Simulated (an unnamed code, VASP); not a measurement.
**Cross-check of HfTe2 between VASP and the unnamed code**

Wanted: the spread between two codes on one cell, functional and k mesh. The cell is taken from a series of runs on this material, whose earlier steps may have relaxed, scaled, displaced or heated it; both programs get it as it stands.

Calculated with the unnamed code; plane waves, with VASP 6.6.1 beside it; PBEsol.

### 1. The structure

The structure is trigonal, space group P-3m1 (No. 164). Conventional cell: a = 3.880 Å, b = 3.880 Å, c = 6.588 Å, α = 90.00°, β = 90.00°, γ = 120.00°. Nearest to Hf lie 6 Te at 2.86 Å. Nearest to Te lie 3 Hf at 2.86 Å. Farther neighbours and most contacts between anions are not listed.

### 2. VASP: relaxation of cell and atoms, PBEsol, pair 1

The relaxed volume is the usual yardstick between codes: in a stiff, nearly cubic crystal its relative difference is about their pressure difference at one cell divided by the bulk modulus.

Lines of VASP's logs that name or quote its potential files are left out.

Contents of INCAR:

```
SYSTEM = HfTe2
PREC = Accurate
ENCUT = 500
EDIFF = 1E-07
NELM = 120
ISMEAR = 0
SIGMA = 0.1
LREAL = .FALSE.
ALGO = Normal
GGA = PS
NBANDS = 17
LASPH = .TRUE.
LORBIT = 11
LWAVE = .FALSE.
LCHARG = .FALSE.
ISIF = 3
IBRION = 2
NSW = 80
EDIFFG = -0.005
GGA_COMPAT = .FALSE.
NELMIN = 4
KPAR = 2
```

Contents of POSCAR:

```
HfTe2
1.0
    3.8799680000      0.0000000000      0.0000000000
   -1.9399840000      3.3601510000      0.0000000000
    0.0000000000      0.0000000000      6.5883940000
Hf Te
1 2
Direct
    0.0000000000      0.0000000000      0.0000000000
    0.3333333829      0.6666667659      0.2700328790
    0.6666666171      0.3333332341      0.7299671210
```

Contents of KPOINTS:

```
Automatic mesh
0
Gamma
9 9 6
0 0 0
```

The projector-augmented-wave data sets are Hf_pv and Te (PBE family, release 64).

The run is started by

```
mpirun -np 2 vasp_std
```

Numbers of over 12 decimals in the logs are rounded to 6 here.

Output:

```text
[banner, memory and clock lines left out]
running    2 mpi-ranks, on    1 nodes
 distrk:  each k-point on    1 cores,    2 groups
 distr:  one band on    1 cores,    1 groups

 POSCAR found type information on POSCAR HfTe
 POSCAR found :  2 types and       3 ions
|                                                                             |
|               ----> ADVICE to this user running VASP <----                  |
|                                                                             |
|     You enforced a specific xc type in the INCAR file but a different       |
|     [... a line on the potential file left out ...]
|     I HOPE YOU KNOW WHAT YOU ARE DOING!                                     |
|                                                                             |

 LDA part: xc-table for (Slater+PW92), standard interpolation
 POSCAR, INCAR and KPOINTS ok, starting setup
 FFT: planning ... GRIDC
 FFT: planning ... GRID_SOFT
 FFT: planning ... GRID
 WAVECAR not read
 entering main loop
       N       E                     dE             d eps       ncg     rms          rms(c)
DAV:   1     0.779898276298E+02    0.77990E+02   -0.10010E+04  2156   0.107E+03
DAV:   2    -0.163214667757E+02   -0.94311E+02   -0.92367E+02  2854   0.212E+02
DAV:   3    -0.207533190123E+02   -0.44319E+01   -0.43993E+01  2734   0.380E+01
DAV:   4    -0.208250771864E+02   -0.71758E-01   -0.71734E-01  3054   0.552E+00
DAV:   5    -0.208260507154E+02   -0.97353E-03   -0.97344E-03  2827   0.509E-01    0.444E+01
DAV:   6    -0.201027804528E+02    0.72327E+00   -0.25310E+00  2327   0.678E+00    0.307E+01
DAV:   7    -0.200573488741E+02    0.45432E-01   -0.13555E+00  2326   0.578E+00    0.402E+00
DAV:   9    -0.199964693898E+02    0.36522E-02   -0.24427E-02  2729   0.816E-01    0.751E-01
DAV:  10    -0.199964263730E+02    0.43017E-04   -0.41713E-03  2554   0.345E-01    0.212E-01
DAV:  11    -0.199963970587E+02    0.29314E-04   -0.39670E-04  2447   0.101E-01    0.248E-01
DAV:  12    -0.199963925179E+02    0.45407E-05   -0.49539E-05  2366   0.362E-02    0.104E-01
DAV:  13    -0.199963931390E+02   -0.62109E-06   -0.52341E-06  2846   0.135E-02    0.490E-03
DAV:  14    -0.199963929282E+02    0.21086E-06   -0.36892E-07  2422   0.359E-03    0.670E-03
DAV:  15    -0.199963929337E+02   -0.55090E-08   -0.84963E-08  1425   0.160E-03
   1 F= -.19996393E+02 E0= -.19993614E+02  d E =-.199964E+02
[...]
2 F= -.19996465E+02 E0= -.19993659E+02  d E =-.720174E-04
[...]
3 F= -.19996465E+02 E0= -.19993657E+02  d E =-.720912E-04
 curvature:  -0.54 expect dE=-0.509E-04 dE for cont linesearch -0.697E-07
 trial: gam= 0.72652 g(F)=  0.889E-05 g(S)=  0.854E-04 ort =-0.418E-05 (trialstep = 0.863E+00)
 search vector abs. value=  0.160E-03
 bond charge predicted
       N       E                     dE             d eps       ncg     rms          rms(c)
DAV:   1    -0.199966444738E+02   -0.17936E-03   -0.76552E-03  2133   0.535E-01    0.912E-02
DAV:   2    -0.199965325538E+02    0.11192E-03   -0.48151E-04  2629   0.108E-01    0.396E-02
DAV:   3    -0.199965152483E+02    0.17306E-04   -0.35762E-05  2631   0.314E-02    0.257E-02
DAV:   4    -0.199965081849E+02    0.70635E-05   -0.81277E-06  2761   0.147E-02    0.125E-02
DAV:   5    -0.199965069710E+02    0.12139E-05   -0.22210E-06  2702   0.808E-03    0.573E-03
DAV:   6    -0.199965069161E+02    0.54878E-07   -0.23017E-07  2115   0.253E-03
   4 F= -.19996507E+02 E0= -.19993668E+02  d E =-.418913E-04
 trial-energy change:   -0.000042  1 .order   -0.000043   -0.000079   -0.000007
 step:   0.9622(harm=  0.9515)  dis= 0.00021  next Energy=   -19.996507 (dE=-0.423E-04)
 reached required accuracy - stopping structural energy minimisation
```

Hardware: 2 MPI ranks of Intel Xeon Platinum 8375C at 2.90GHz (Ice Lake), shared host.

From OUTCAR (step 2):

```text
ion  position               nearest neighbor table
   1  0.000  0.000  0.000-   2 2.86   3 2.86   3 2.86   2 2.86   3 2.86   2 2.86
   2  0.333  0.667  0.270-   1 2.86   1 2.86   1 2.86
   3  0.667  0.333  0.730-   1 2.86   1 2.86   1 2.86

  LATTYP: Found a hexagonal cell.
 ALAT       =     3.8799680000
 C/A-ratio  =     1.6980536953

 Subroutine GETGRP returns: Found 12 space group operations
 (whereof 12 operations were pure point group operations)

The static configuration has the point symmetry D_3d.

 Found     62 irreducible k-points:

   k-points           NKPTS =     62   k-points in BZ     NKDIM =     62   number of bands    NBANDS=     17

   dimension x,y,z NGX =    28 NGY =   28 NGZ =   48
   dimension x,y,z NGXF=    56 NGYF=   56 NGZF=   96

   ENCUT  =  500.0 eV  36.75 Ry    6.06 a.u.   7.07  7.07 12.01*2*pi/ulx,y,z

   NELECT =      22.0000    total number of electrons

 k-points in reciprocal lattice and weights: Automatic mesh
   0.00000000  0.00000000  0.00000000       0.002
   0.11111111 -0.00000000  0.00000000       0.012
   0.22222222  0.00000000  0.00000000       0.012
   0.33333333 -0.00000000  0.00000000       0.012
   0.44444444  0.00000000  0.00000000       0.012
   0.11111111  0.11111111  0.00000000       0.012
   0.22222222  0.11111111  0.00000000       0.025
   0.33333333  0.11111111  0.00000000       0.025
   0.44444444  0.11111111  0.00000000       0.012
[...]
0.33333333  0.22222222  0.50000000       0.025
   0.33333333  0.33333333  0.50000000       0.004

 average (electrostatic) potential at core
       1 -36.9559       2 -88.0011       3 -88.0011

 E-fermi :   5.8411

 k-point     1 :       0.0000    0.0000    0.0000
  band No.  band energies     occupation
    ...
      4      -6.6334      2.00000
      5      -4.9949      2.00000
      6       0.2542      2.00000
      7       3.8337      2.00000
      8       3.8337      2.00000
      9       6.1451      0.00002
     10       6.4869      0.00000
     11       6.4869      0.00000
     12       6.5432      0.00000
     13       6.8745      0.00000
    ...

 k-point     2 :       0.1111   -0.0000    0.0000
  band No.  band energies     occupation
    ...
      6       0.4366      2.00000
      7       3.5027      2.00000
      8       3.8722      2.00000
      9       5.1417      2.00000
     10       5.8246      1.18470
     11       6.0055      0.02007
     12       6.5491      0.00000
     13       7.2495      0.00000
     14       7.4515      0.00000
     15       9.4795      0.00000
    ...

 k-point     3 :       0.2222    0.0000    0.0000
  band No.  band energies     occupation
    ...
      7       2.8252      2.00000
      8       3.4535      2.00000
      9       3.9325      2.00000
     10       5.1424      2.00000
     11       5.2902      2.00000
     12       6.2973      0.00000
     13       7.6309      0.00000
     14       7.8825      0.00000
     15      10.0071      0.00000
     16      10.0767      0.00000
    ...

  Total        0.0077173      0.0077173      0.0124165      0.0000000      0.0000000      0.0000000
  in kB        0.1441580      0.1441581      0.2319404      0.0000000      0.0000000      0.0000000
  external PRESSURE =       0.1734188 kB  Pullay stress =       0.0000000 kB

  energy-cutoff  :      500.00
  volume of cell :       85.77
      direct lattice vectors                 reciprocal lattice vectors
     3.874017599 -0.000000000 -0.000000000     0.258129958  0.149031394  0.000000000
    -1.937008800  3.354997801  0.000000000     0.000000000  0.298062789  0.000000000
    -0.000000000 -0.000000000  6.599047817     0.000000000 -0.000000000  0.151537014

 POSITION                                       TOTAL-FORCE (eV/Angst)
 -----------------------------------------------------------------------------------
     -0.00000     -0.00000      6.59905         0.000000     -0.000000      0.000000
     -0.00000      2.23667      1.78178        -0.000000      0.000000     -0.002003
      1.93701      1.11833      4.81726         0.000000     -0.000000      0.002003
 -----------------------------------------------------------------------------------
    total drift:                               -0.000000     -0.000000     -0.000000

  FREE ENERGIE OF THE ION-ELECTRON SYSTEM (eV)
  ---------------------------------------------------
  free  energy   TOTEN  =       -19.9965069161 eV

  energy  without entropy=      -19.9908294174  energy(sigma->0) =      -19.99366817

 reached required accuracy - stopping structural energy minimisation

 total charge
# of ion       s       p       d       tot
------------------------------------------
    1        0.302   6.417   1.516   8.236
    2        1.376   2.034   0.039   3.448
    3        1.376   2.034   0.039   3.448
--------------------------------------------------
tot          3.053  10.485   1.595  15.133

[... 3 further parts left out ...]
```

CONTCAR:

```
HfTe2
   1.00000000000000
     3.8740175990593806   -0.0000000000000000   -0.0000000000000000
    -1.9370087995296903    3.3549978009504380    0.0000000000000000
    -0.0000000000000000   -0.0000000000000000    6.5990478166796187
  Hf              Te
     1     2
Direct
     0.0000000000000000    0.0000000000000000    1.0000000000000000
     0.3333333829000011    0.6666667658999970    0.2700063759374626
     0.6666666170999989    0.3333332341000030    0.7299936240625373
```

Harder data sets than Hf_pv exist (the GW ones), and pressures, volumes and forces can shift noticeably with them.

### 3. The unnamed code: relaxation of cell and atoms, PBEsol, pair 1

The unnamed code runs on its default PAW (the set named soft_2) files.

The same cell, functional, mesh and smearing now go to the unnamed code, which takes its cutoff from its data sets.

Contents of input.yaml:

```yaml
crystal:
  lattice:
    - [3.8799681911, 0.0, 0.0]
    - [-1.9399840956, 3.3601510194, 0.0]
    - [0.0, 0.0, 6.588394301]
  atoms:
    - { symbol: Hf, position: [0.0, 0.0, 0.0] }
    - { symbol: Te, position: [0.3333333333, 0.6666666667, 0.2700328841] }
    - { symbol: Te, position: [0.6666666667, 0.3333333333, 0.7299671159] }
kpoints:
  mp_grid: { grid: [9, 9, 6] }
hamiltonian:
  xc: pbesol
scf:
  occupations: { method: gaussian, width: 0.1 }
output:
  forces: true
  stress: true
  eigenvalues: true
relax:
  adjacent_minimum: "off"
  f_tol: 0.005
  max_steps: 80
  cell: { stress_tol: 0.05 }
```

The run is started by

```
dft run input.yaml --threads 4 --pin off --max-ram 10240MiB --backend cpu --events-out ev --progress --plain --runs-dir out
```

Output:

```text
Engine: dft, aarch64-unknown-linux-gnu
Pseudopotentials: kind: paw
Pseudopotential: Hf, paw, valence charge 26, recommended cutoff 420 eV (normal), Hf.paw
Pseudopotential: Te, paw, valence charge 16, recommended cutoff 420 eV (normal), Te.paw
Functional definition: PBEsol
  exchange = pbesol_x
  correlation = pbesol_c
Crystal: 3 atoms, lattice volume = 85.895 Å³
Basis set: ecut = 420 eV, 1691 PW (Γ), exchange–correlation on 54×54×90 points (8 copies of the dense FFT grid, shifted against one another)
Bands: 35, of which v1, the nominal top of the filled ones, is band 29 counted from 1 (28 counted from 0)
Symmetry: 12 space group operations
Space group: P-3m1 (ITA 164), of the structure as read, at distance tolerance 4.4e-5 Å
k-points: 62 of 486
Non-local potential: Hf, projectors of the file, l = 0: 3, l = 1: 2, l = 2: 2, l = 3: 3
Non-local potential: Te, projectors of the file, l = 0: 2, l = 1: 2, l = 2: 2, l = 3: 2
PAW form: soft (Blöchl's): semilocal exchange-correlation on the pseudo side does not see the compensation charge
PAW frozen core: Hf, regenerated for the run's functional, and the local potential with it (the file was generated under x = pbe(κ = 0.804, μ = 0.219515), c = pbe(β = 0.066725))
PAW frozen core: Te, regenerated for the run's functional, and the local potential with it (the file was generated under x = pbe(κ = 0.804, μ = 0.219515), c = pbe(β = 0.066725))
PAW one-centre angular grid: Hf, 590 points (default); XC on 64 Gauss nodes
PAW one-centre angular grid: Te, 590 points (default); XC on 64 Gauss nodes
Initial density: superposition of atomic densities (neutral atoms: chi_scale 0, normalization atom), corrected by the library's trained network
Initial wavefunctions: pseudopotential atomic-orbital guess
Functional: x = pbesol(κ = 0.804, μ = 0.123457), c = pbesol(β = 0.046)
SCF iter   1: F=—  HF=-29403.494095 eV  |F-HF|=—  |Δ(HF+E_count)|=         —  Δρ=2.87e-3  dr2=1.07e-2  ethr=1.77e-3  ⟨swp⟩=6.0  Hψ=8375  notcnv=0
preconditioner: auto → LDOS  [metal: Δε(μ)=0.040 eV  Ē_g=11.518 eV  σ=0.100 eV  W_gap=0.22  n_scr=22 (ndim 8)  ℏωp=21.9 eV  f_vac=0.028  D(μ)=1.16/eV (n_scr^D=2)  β→1.0]
SCF iter   2: F=—  HF=-29403.492457 eV  |F-HF|=—  |Δ(HF+E_count)|=   1.64e-3  Δρ=1.43e-3  dr2=2.38e-3  ethr=1.85e-5  ⟨swp⟩=2.0  Hψ=4407  notcnv=0  defer=26
SCF iter   3: F=—  HF=-29403.491090 eV  |F-HF|=—  |Δ(HF+E_count)|=   1.37e-3  Δρ=3.44e-4  dr2=1.08e-4  ethr=4.10e-6  ⟨swp⟩=2.0  Hψ=3827  notcnv=0  defer=26
SCF iter   4: F=—  HF=-29403.491056 eV  |F-HF|=—  |Δ(HF+E_count)|=   3.38e-5  Δρ=1.42e-4  dr2=3.87e-5  ethr=1.87e-7  ⟨swp⟩=2.0  Hψ=3892  notcnv=0  defer=26
SCF iter   5: F=—  HF=-29403.491037 eV  |F-HF|=—  |Δ(HF+E_count)|=   1.92e-5  Δρ=2.45e-5  dr2=5.83e-7  ethr=6.67e-8  ⟨swp⟩=2.0  Hψ=3889  notcnv=0  defer=26
SCF iter   6: F=-29403.491037 eV  HF=-29403.491037 eV  |F-HF|=1.16e-8  |Δ(HF+E_count)|=   6.31e-9  Δρ=8.83e-6  dr2=3.97e-8  ethr=1.72e-10  ⟨swp⟩=9.2  Hψ=9282  notcnv=0
SCF 1 converged in 6 iterations: F = -29403.491037 eV  dr2 = 3.97e-8
  greatest PAW one-centre occupation: 0.998 electrons in one spin orbital (limit 2), on the Te atom at site 2 (counted from 0), in its partial waves of l = 2
relax step   1: F+E_penalty+E_count = -29403.49103713 eV  Δ(F+E_penalty+E_count) = +0.000e0 eV  max|allowed force component| = 2.216e-3 eV/Å  Δτ_max = 0.0000 Å  P = +0.041 GPa  Ω = 85.895 Å³  (6 SCF iters, dr2 threshold 1.00e-7 eV, accepted)
[...]
relax step   2: F+E_penalty+E_count = -29403.49110116 eV  Δ(F+E_penalty+E_count) = -6.403e-5 eV  max|allowed force component| = 3.273e-3 eV/Å  Δτ_max = 0.0044 Å  P = -0.003 GPa  Ω = 86.120 Å³  energy of the carried Pulay correction = -4.798e-5 eV  (5 SCF iters, dr2 threshold 5.21e-8 eV, accepted)
[...]
relax step   3: F+E_penalty+E_count = -29403.49115525 eV  Δ(F+E_penalty+E_count) = -5.409e-5 eV  max|allowed force component| = 3.282e-3 eV/Å  Δτ_max = 0.0000 Å  P = -0.003 GPa  Ω = 86.120 Å³  stress off target by 4.65e-3 GPa  SCF on the basis re-selected at this cell (its energy is not comparable with the rows above)  (5 SCF iters)
basis re-selected at this cell: Δ(F+E_penalty+E_count) = -5.409e-5 eV, ΔP = +0.000 GPa vs the last step (what re-selecting the basis moved, of the pressure what is left beyond the Pulay correction that the steps carried, after the strain that the cell walked since its last selection, with what the two solves' SCF thresholds leave and, on support functions, any second-order correction that the steps lacked; it is no m [...]
SCF converged after 5 iterations
Free energy (F): -29403.491155 eV
Harris-Foulkes:  -29403.491155 eV  (|F-HF|=3.64e-12)
Internal energy: -29403.485438 eV  (E = F + TS)
E sigma→0 (E₀):  -29403.488297 eV
Entropy (-TS):   -0.005717 eV (-1.906 meV/atom)
Fermi energy:    11.903095 eV
--- Per-component energies (eV) ---
  E_band       = -602.946882
  E_kinetic    = 784.703616
  E_local      = -9554.487551  (includes V_loc(G=0)·N_el)
  E_nonlocal   = -1853.988961
  E_hartree    = 4917.203371
  E_xc         = -544.531852
  E_vxc        = -474.542160  (∫ρ·V_xc dr)
  E_paw        = -15976.127653  (= ΣΔE_a)
  E_vpaw       = 660.961678  (= ΣTr[D̂ρ^β])
  E_aug_tail   = -0.000416  (compensation charges beyond the density's cutoff)
  E_ewald      = -7178.256714
  E_core_change = 2.000722  (= ΣΔE_core)
  E_smearing   = -0.005717  (= −TS)
  E_closure    = 0.000000  (closes the sum)
  Σ components = -29403.491155   (vs F -29403.491155, Δ=0.00e0)
--- Forces (eV/Å), atoms counted from 1 ---
  atom   1  Hf     0.00000000     0.00000000     0.00000000
  atom   2  Te    -0.00000000    -0.00000000     0.00328229
  atom   3  Te     0.00000000     0.00000000    -0.00328229
  max |Σ_I F_I| component: 1.16e-18 eV/Å
--- Stress (GPa, compression-positive) ---
       -0.004653       0.000000      -0.000000
        0.000000      -0.004653      -0.000000
       -0.000000      -0.000000      -0.000618
  P = ⅓ Tr σ = -0.0033 GPa (-0.033 kbar)
--- Band table (eV; the first three rows and the last of 62) ---
  k-point 0: bands = [... 25 lower, 9.8915, 12.1855, 12.5410, 12.5410, 12.6108, 12.9355, 12.9355, 15.8084, ... 2 higher]
  k-point 1: bands = [... 25 lower, 9.9132, 11.2679, 12.4532, 12.4532, 12.9281, 12.9281, 13.0807, 15.9663, ... 2 higher]
  k-point 2: bands = [... 25 lower, 9.9591, 10.0086, 12.2887, 12.2887, 12.9119, 12.9119, 13.3283, 16.2988, ... 2 higher]
  k-point 61: bands = [... 25 lower, 7.8095, 8.7450, 9.9250, 9.9250, 13.6353, 13.6353, 13.6724, 16.6509, ... 2 higher]
--- Relaxed structure (2 steps of the walk, 2 accepted, 1 SCFs on fresh bases) ---
  F+E_penalty+E_count = -29403.49115525 eV   max|allowed force component| = 3.282e-3 eV/Å   (the final SCF, on the basis selected at the relaxed cell)
  cell:  # Å, volume = 86.1202 Å³
    - [3.878294, 2.885508147693366e-11, 1.5215515926545951e-18]
    - [-1.939147, 3.358701, -1.141163694490132e-18]
    - [2.5836762952571955e-18, -7.458431022603726e-19, 6.611392]
  atoms:
    - { symbol: Hf, position: [0, 0, 0] }
    - { symbol: Te, position: [0.333333, 0.666667, 0.269359] }
    - { symbol: Te, position: [0.666667, 0.333333, 0.730641] }
```

Run time: 8.8 s. Hardware: 4 threads of Arm Neoverse V1, shared host; peak memory 0.51 GiB.

### 4. Side by side

Known differences besides the potentials themselves: the data sets hold 58 valence electrons in the unnamed code (on its default PAW (the set named soft_2) files) and 22 in VASP; the cutoff is 420 eV in the unnamed code and 500 eV in VASP; the unnamed code makes its cores anew for this functional, VASP keeps those of its PBE data sets; the unnamed code adds a Pulay correction to the stress that steers its cell, VASP none. Total energies have different zeros and are not compared.

The two programs side by side:

```csv
quantity,unnamed code,VASP,difference
volume (Å³),86.12,85.77,+0.41 %
"edge a after relaxation, in the typed setting (Å)",3.878,3.874,+0.11 %
"edge c after relaxation, in the typed setting (Å)",6.611,6.599,+0.19 %
```

(Continued in part 2 of 2.)

[Lines on the potential files, build, host, timing and source positions are cut from VASP's logs without a mark.]

[Logs are printed without paths, hosts, clocks, repeated set-up lines and the standing remarks that a program may print on its own settings, such as how far it seeks lower states.]

[Hosts, paths, dates, database ids (printed as entryN), source tags and the programs' standing remarks are cut or masked in the printed files.]

[VASP runs that did not converge can be left out without a line of their own.]
